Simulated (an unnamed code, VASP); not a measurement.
# MoSe2: VASP beside the unnamed code

Aim: how closely do two programs agree when they are given the same cell, functional and k mesh?

Program: the unnamed code. Level of theory: plane waves, with VASP 6.6.1 beside it; band structure at PBE-EpsX with an exact-exchange share of 0.075. Results are calculated unless marked as measured.

The database entry behind the starting cell has ideal inner coordinates that were not refined, so it need not match the best structure at ambient conditions.

### 1. Starting point

Symmetry: P6_3/mmc, No. 194, hexagonal system. The conventional cell has a = 3.288 Å, b = 3.288 Å, c = 12.900 Å, α = 90.00°, β = 90.00°, γ = 120.00°. Nearest to Mo lie 6 Se at 2.49 Å. Nearest to Se lie 3 Mo at 2.49 Å. Farther neighbours and most contacts between anions are not listed.

Coordinates:

```cif
data_structure
_symmetry_space_group_name_H-M 'P6_3/mmc'
_symmetry_Int_Tables_number 194
_cell_length_a 3.2880
_cell_length_b 3.2880
_cell_length_c 12.9000
_cell_angle_alpha 90.000
_cell_angle_beta 90.000
_cell_angle_gamma 120.000
_cell_volume 120.78
loop_
_atom_site_label
_atom_site_type_symbol
_atom_site_symmetry_multiplicity
_atom_site_Wyckoff_symbol
_atom_site_fract_x
_atom_site_fract_y
_atom_site_fract_z
_atom_site_occupancy
Mo1 Mo 2 c 0.33333 0.66667 0.25000 1
Se1 Se 4 f 0.33333 0.66667 0.62500 1
```

### 2. VASP: band structure, PBE-EpsX with an exact-exchange share of 0.075

Levels along a path test the potential and the projectors away from the mesh points.

Lines of VASP's logs that name or quote its potential files are left out.

The run reads the wave functions of an earlier VASP run, which isn't shown here.

Input file INCAR:

```
SYSTEM = MoSe2
PREC = Accurate
ENCUT = 400
EDIFF = 1E-06
NELM = 100
ISMEAR = 0
SIGMA = 0.02
LREAL = .FALSE.
ALGO = Normal
LHFCALC = .TRUE.
AEXX = 0.075
GGA = PE
LASPH = .TRUE.
NBANDS = 32
PRECFOCK = Fast
HFRCUT = -1
LORBIT = 11
LWAVE = .FALSE.
LCHARG = .FALSE.
KPAR = 2
```

Input file POSCAR:

```
MoSe2
1.0
    3.2880000000      0.0000000000      0.0000000000
   -1.6440000000      2.8474915276      0.0000000000
    0.0000000000      0.0000000000     12.9000000000
Mo Se
2 4
Direct
    0.3333333333      0.6666666667      0.2500000000
    0.6666666667      0.3333333333      0.7500000000
    0.3333333333      0.6666666667      0.6250000000
    0.6666666667      0.3333333333      0.1250000000
    0.3333333333      0.6666666667      0.8750000000
    0.6666666667      0.3333333333      0.3750000000
```

Input file KPOINTS:

```
Automatic mesh
0
Gamma
5 5 1
0 0 0
```

Input file KPOINTS_OPT:

```
Line mode
6
Line-mode
Reciprocal
  0.00000000   0.00000000   0.00000000 GAMMA
  0.50000000   0.00000000   0.00000000 M

  0.50000000   0.00000000   0.00000000 M
  0.33333333   0.33333333   0.00000000 K

  0.33333333   0.33333333   0.00000000 K
  0.00000000   0.00000000   0.00000000 GAMMA

  0.00000000   0.00000000   0.00000000 GAMMA
  0.00000000   0.00000000   0.50000000 A

  0.00000000   0.00000000   0.50000000 A
  0.50000000   0.00000000   0.50000000 L

  0.50000000   0.00000000   0.50000000 L
  0.33333333   0.33333333   0.50000000 H

  0.33333333   0.33333333   0.50000000 H
  0.00000000   0.00000000   0.50000000 A

  0.50000000   0.00000000   0.50000000 L
  0.50000000   0.00000000   0.00000000 M

  0.33333333   0.33333333   0.00000000 K
  0.33333333   0.33333333   0.50000000 H
```

The projector-augmented-wave data sets are Mo_sv and Se (PBE family, release 64).

Command:

```bash
$ mpirun -np 8 vasp_std
```

Numbers of over 12 decimals in the logs are rounded to 6 here.

Output:

```text
[banner, memory and clock lines left out]
running    8 mpi-ranks, on    1 nodes
 distrk:  each k-point on    4 cores,    2 groups
 distr:  one band on    1 cores,    4 groups

 POSCAR found type information on POSCAR MoSe
 POSCAR found :  2 types and       6 ions
|                                                                             |
|           W    W    AA    RRRRR   N    N  II  N    N   GGGG   !!!           |
|           W    W   A  A   R    R  NN   N  II  NN   N  G    G  !!!           |
|           W    W  A    A  R    R  N N  N  II  N N  N  G       !!!           |
|           W WW W  AAAAAA  RRRRR   N  N N  II  N  N N  G  GGG   !            |
|           WW  WW  A    A  R   R   N   NN  II  N   NN  G    G                |
|           W    W  A    A  R    R  N    N  II  N    N   GGGG   !!!           |
|                                                                             |
|     For optimal performance we recommend to set                             |
|       NCORE = 2 up to number-of-cores-per-socket                            |
|     NCORE specifies how many cores store one orbital (NPAR=cpu/NCORE).      |
|     This setting can greatly improve the performance of VASP for DFT.       |
|     The default, NCORE=1 might be grossly inefficient on modern             |
|     multi-core architectures or massively parallel machines. Do your        |
|     Unfortunately you need to use the default for GW and RPA                |
|     calculations (for HF NCORE is supported but not extensively tested      |
|     yet).                                                                   |
|                                                                             |

 LDA part: xc-table for (Slater+PW92), standard interpolation
 found WAVECAR, reading the header
 POSCAR, INCAR and KPOINTS ok, starting setup
 FFT: planning ... GRIDC
 FFT: planning ... GRID_SOFT
 FFT: planning ... GRID
 HFRCUT set to (new)   8.966269
 reading WAVECAR
 the WAVECAR file was read successfully
 initial charge from wavefunction
 entering main loop
       N       E                     dE             d eps       ncg     rms          rms(c)
DAV:   1    -0.434452222384E+02   -0.43445E+02   -0.18053E-01   376   0.237E+00    0.124E+00
DAV:   2    -0.434391208073E+02    0.61014E-02   -0.46693E-02   344   0.137E+00    0.586E-01
DAV:   3    -0.434385420292E+02    0.57878E-03   -0.43136E-03   376   0.387E-01    0.278E-01
DAV:   4    -0.434385723676E+02   -0.30338E-04   -0.53413E-04   408   0.102E-01    0.151E-01
DAV:   5    -0.434385492439E+02    0.23124E-04   -0.13307E-04   376   0.686E-02    0.895E-02
DAV:   6    -0.434385476970E+02    0.15469E-05   -0.15837E-05   408   0.242E-02    0.464E-02
DAV:   7    -0.434385492081E+02   -0.15111E-05   -0.29410E-06   312   0.802E-03    0.256E-02
DAV:   8    -0.434385504309E+02   -0.12228E-05   -0.43569E-07   232   0.413E-03    0.149E-02
DAV:   9    -0.434385513172E+02   -0.88629E-06   -0.12399E-07   232   0.238E-03
   1 F= -.43438551E+02 E0= -.43438551E+02  d E =-.939957E-78
 Start KPOINTS_OPT (optional k-point list driver)
k-point batch [1-5\54]
       N       E                     dE             ncg
DAV:   1    -0.458397570088E+03   -0.34923E+04      360
DAV:   2    -0.264117556673E+04   -0.21828E+04      416
DAV:   3    -0.277186473885E+04   -0.13069E+03      400
DAV:   4    -0.277732931362E+04   -0.54646E+01      416
DAV:   5    -0.277745893596E+04   -0.12962E+00      432
DAV:   6    -0.277746235325E+04   -0.34173E-02      464
DAV:   7    -0.277746244639E+04   -0.93138E-04      456
DAV:   8    -0.277746244856E+04   -0.21661E-05      296
DAV:   9    -0.277746244865E+04   -0.88850E-07      264
[...]
k-point batch [51-54\54]
       N       E                     dE             ncg
DAV:   1     0.123481790651E+04   -0.79579E+04      296
DAV:   2    -0.354179254990E+03   -0.15890E+04      296
DAV:   3    -0.445274845772E+03   -0.91096E+02      320
DAV:   4    -0.448565065183E+03   -0.32902E+01      320
DAV:   5    -0.448614699736E+03   -0.49635E-01      328
DAV:   6    -0.448616464840E+03   -0.17651E-02      336
DAV:   7    -0.448616524877E+03   -0.60037E-04      328
DAV:   8    -0.448616525812E+03   -0.93454E-06      224
```

OUTCAR, selected parts (step 2):

```text
ion  position               nearest neighbor table
   1  0.333  0.667  0.250-   4 2.49   6 2.49   4 2.49   6 2.49   4 2.49   6 2.49
   2  0.667  0.333  0.750-   3 2.49   5 2.49   3 2.49   5 2.49   3 2.49   5 2.49
   3  0.333  0.667  0.625-   2 2.49   2 2.49   2 2.49
   4  0.667  0.333  0.125-   1 2.49   1 2.49   1 2.49
   5  0.333  0.667  0.875-   2 2.49   2 2.49   2 2.49
   6  0.667  0.333  0.375-   1 2.49   1 2.49   1 2.49

  LATTYP: Found a hexagonal cell.
 ALAT       =     3.2880000000
 C/A-ratio  =     3.9233576642

 Subroutine GETGRP returns: Found 24 space group operations
 (whereof 12 operations were pure point group operations)

The static configuration has the point symmetry D_3d.
 The point group associated with its full space group is D_6h.

 Found      5 irreducible k-points:

   k-points           NKPTS =      5   k-points in BZ     NKDIM =     25   number of bands    NBANDS=     32

   dimension x,y,z NGX =    24 NGY =   24 NGZ =   84
   dimension x,y,z NGXF=    48 NGYF=   48 NGZF=  168

   ENCUT  =  400.0 eV  29.40 Ry    5.42 a.u.   5.36  5.36 21.04*2*pi/ulx,y,z

   NELECT =      52.0000    total number of electrons

 k-points in reciprocal lattice and weights: Automatic mesh
   0.00000000  0.00000000  0.00000000       0.040
   0.20000000  0.00000000  0.00000000       0.240
   0.40000000  0.00000000  0.00000000       0.240
   0.20000000  0.20000000  0.00000000       0.240
   0.40000000  0.20000000  0.00000000       0.240

  exchange ACFDT corr.  =         0.00000000  see jH, gK, PRB 81, 115126

 average (electrostatic) potential at core
       1 -73.7613       2 -73.7613       3 -50.8210       4 -50.8210       5 -50.8210
       6 -50.8210

 E-fermi :   6.6587

 k-point     1 :       0.0000    0.0000    0.0000
  band No.  band energies     occupation
    ...
     22       4.4779      2.00000
     23       4.4779      2.00000
     24       5.2425      2.00000
     25       5.4394      2.00000
     26       6.3965      2.00000
     27       9.1781      0.00000
     28       9.1781      0.00000
     29       9.2362      0.00000
     30       9.2362      0.00000
     31       9.4800      0.00000
    ...

 k-point     2 :       0.2000    0.0000    0.0000
  band No.  band energies     occupation
    ...
     22       3.8816      2.00000
     23       4.3960      2.00000
     24       5.1419      2.00000
     25       5.2997      2.00000
     26       5.4081      2.00000
     27       8.1252      0.00000
     28       8.6112      0.00000
     29       8.7267      0.00000
     30       8.8706      0.00000
     31       8.9721      0.00000
    ...

 k-point     3 :       0.4000    0.0000    0.0000
  band No.  band energies     occupation
    ...
     22       4.2238      2.00000
     23       4.7217      2.00000
     24       4.7639      2.00000
     25       4.9227      2.00000
     26       4.9682      2.00000
     27       8.1276      0.00000
     28       8.2290      0.00000
     29       8.2686      0.00000
     30       8.7710      0.00000
     31       9.3867      0.00000
    ...

  energy-cutoff  :      400.00
  volume of cell :      120.78
      direct lattice vectors                 reciprocal lattice vectors
     3.288000000  0.000000000  0.000000000     0.304136253  0.175593148  0.000000000
    -1.644000000  2.847491528  0.000000000     0.000000000  0.351186295  0.000000000
     0.000000000  0.000000000 12.900000000     0.000000000  0.000000000  0.077519380

 POSITION                                       TOTAL-FORCE (eV/Angst)
 -----------------------------------------------------------------------------------
     -0.00000      1.89833      3.22500        -0.000000      0.000000      0.000000
      1.64400      0.94916      9.67500         0.000000     -0.000000      0.000000
     -0.00000      1.89833      8.06250        -0.000000     -0.000000     -0.966827
      1.64400      0.94916      1.61250         0.000000      0.000000     -0.966827
     -0.00000      1.89833     11.28750        -0.000000     -0.000000      0.966827
      1.64400      0.94916      4.83750         0.000000      0.000000      0.966827
 -----------------------------------------------------------------------------------
    total drift:                                0.000000      0.000002     -0.000000

  FREE ENERGIE OF THE ION-ELECTRON SYSTEM (eV)
  ---------------------------------------------------
  free  energy   TOTEN  =       -43.4385513172 eV

  energy  without entropy=      -43.4385513172  energy(sigma->0) =      -43.43855132

 total charge
# of ion       s       p       d       tot
------------------------------------------
    1        2.284   6.206   3.996  12.486
    2        2.284   6.206   3.996  12.486
    3        1.482   2.369   0.071   3.922
    4        1.482   2.369   0.071   3.922
    5        1.482   2.369   0.071   3.922
    6        1.482   2.369   0.071   3.922
--------------------------------------------------
tot         10.495  21.887   8.276  40.659

[... 2 further parts left out ...]
```

This run has no spin polarisation, so a moment on Mo, if there is one, isn't seen. The k-mesh is coarse for unscreened exact exchange, which converges slowly with it.

(Part 1 of 2 ends here.)

[Lines on the potential files, build, host, timing and source positions are cut from VASP's logs without a mark.]

[Logs are printed without paths, hosts, clocks, repeated set-up lines and the standing remarks that a program may print on its own settings, such as how far it seeks lower states.]

[Hosts, paths, dates, database ids (printed as entryN), source tags and the programs' standing remarks are cut or masked in the printed files.]
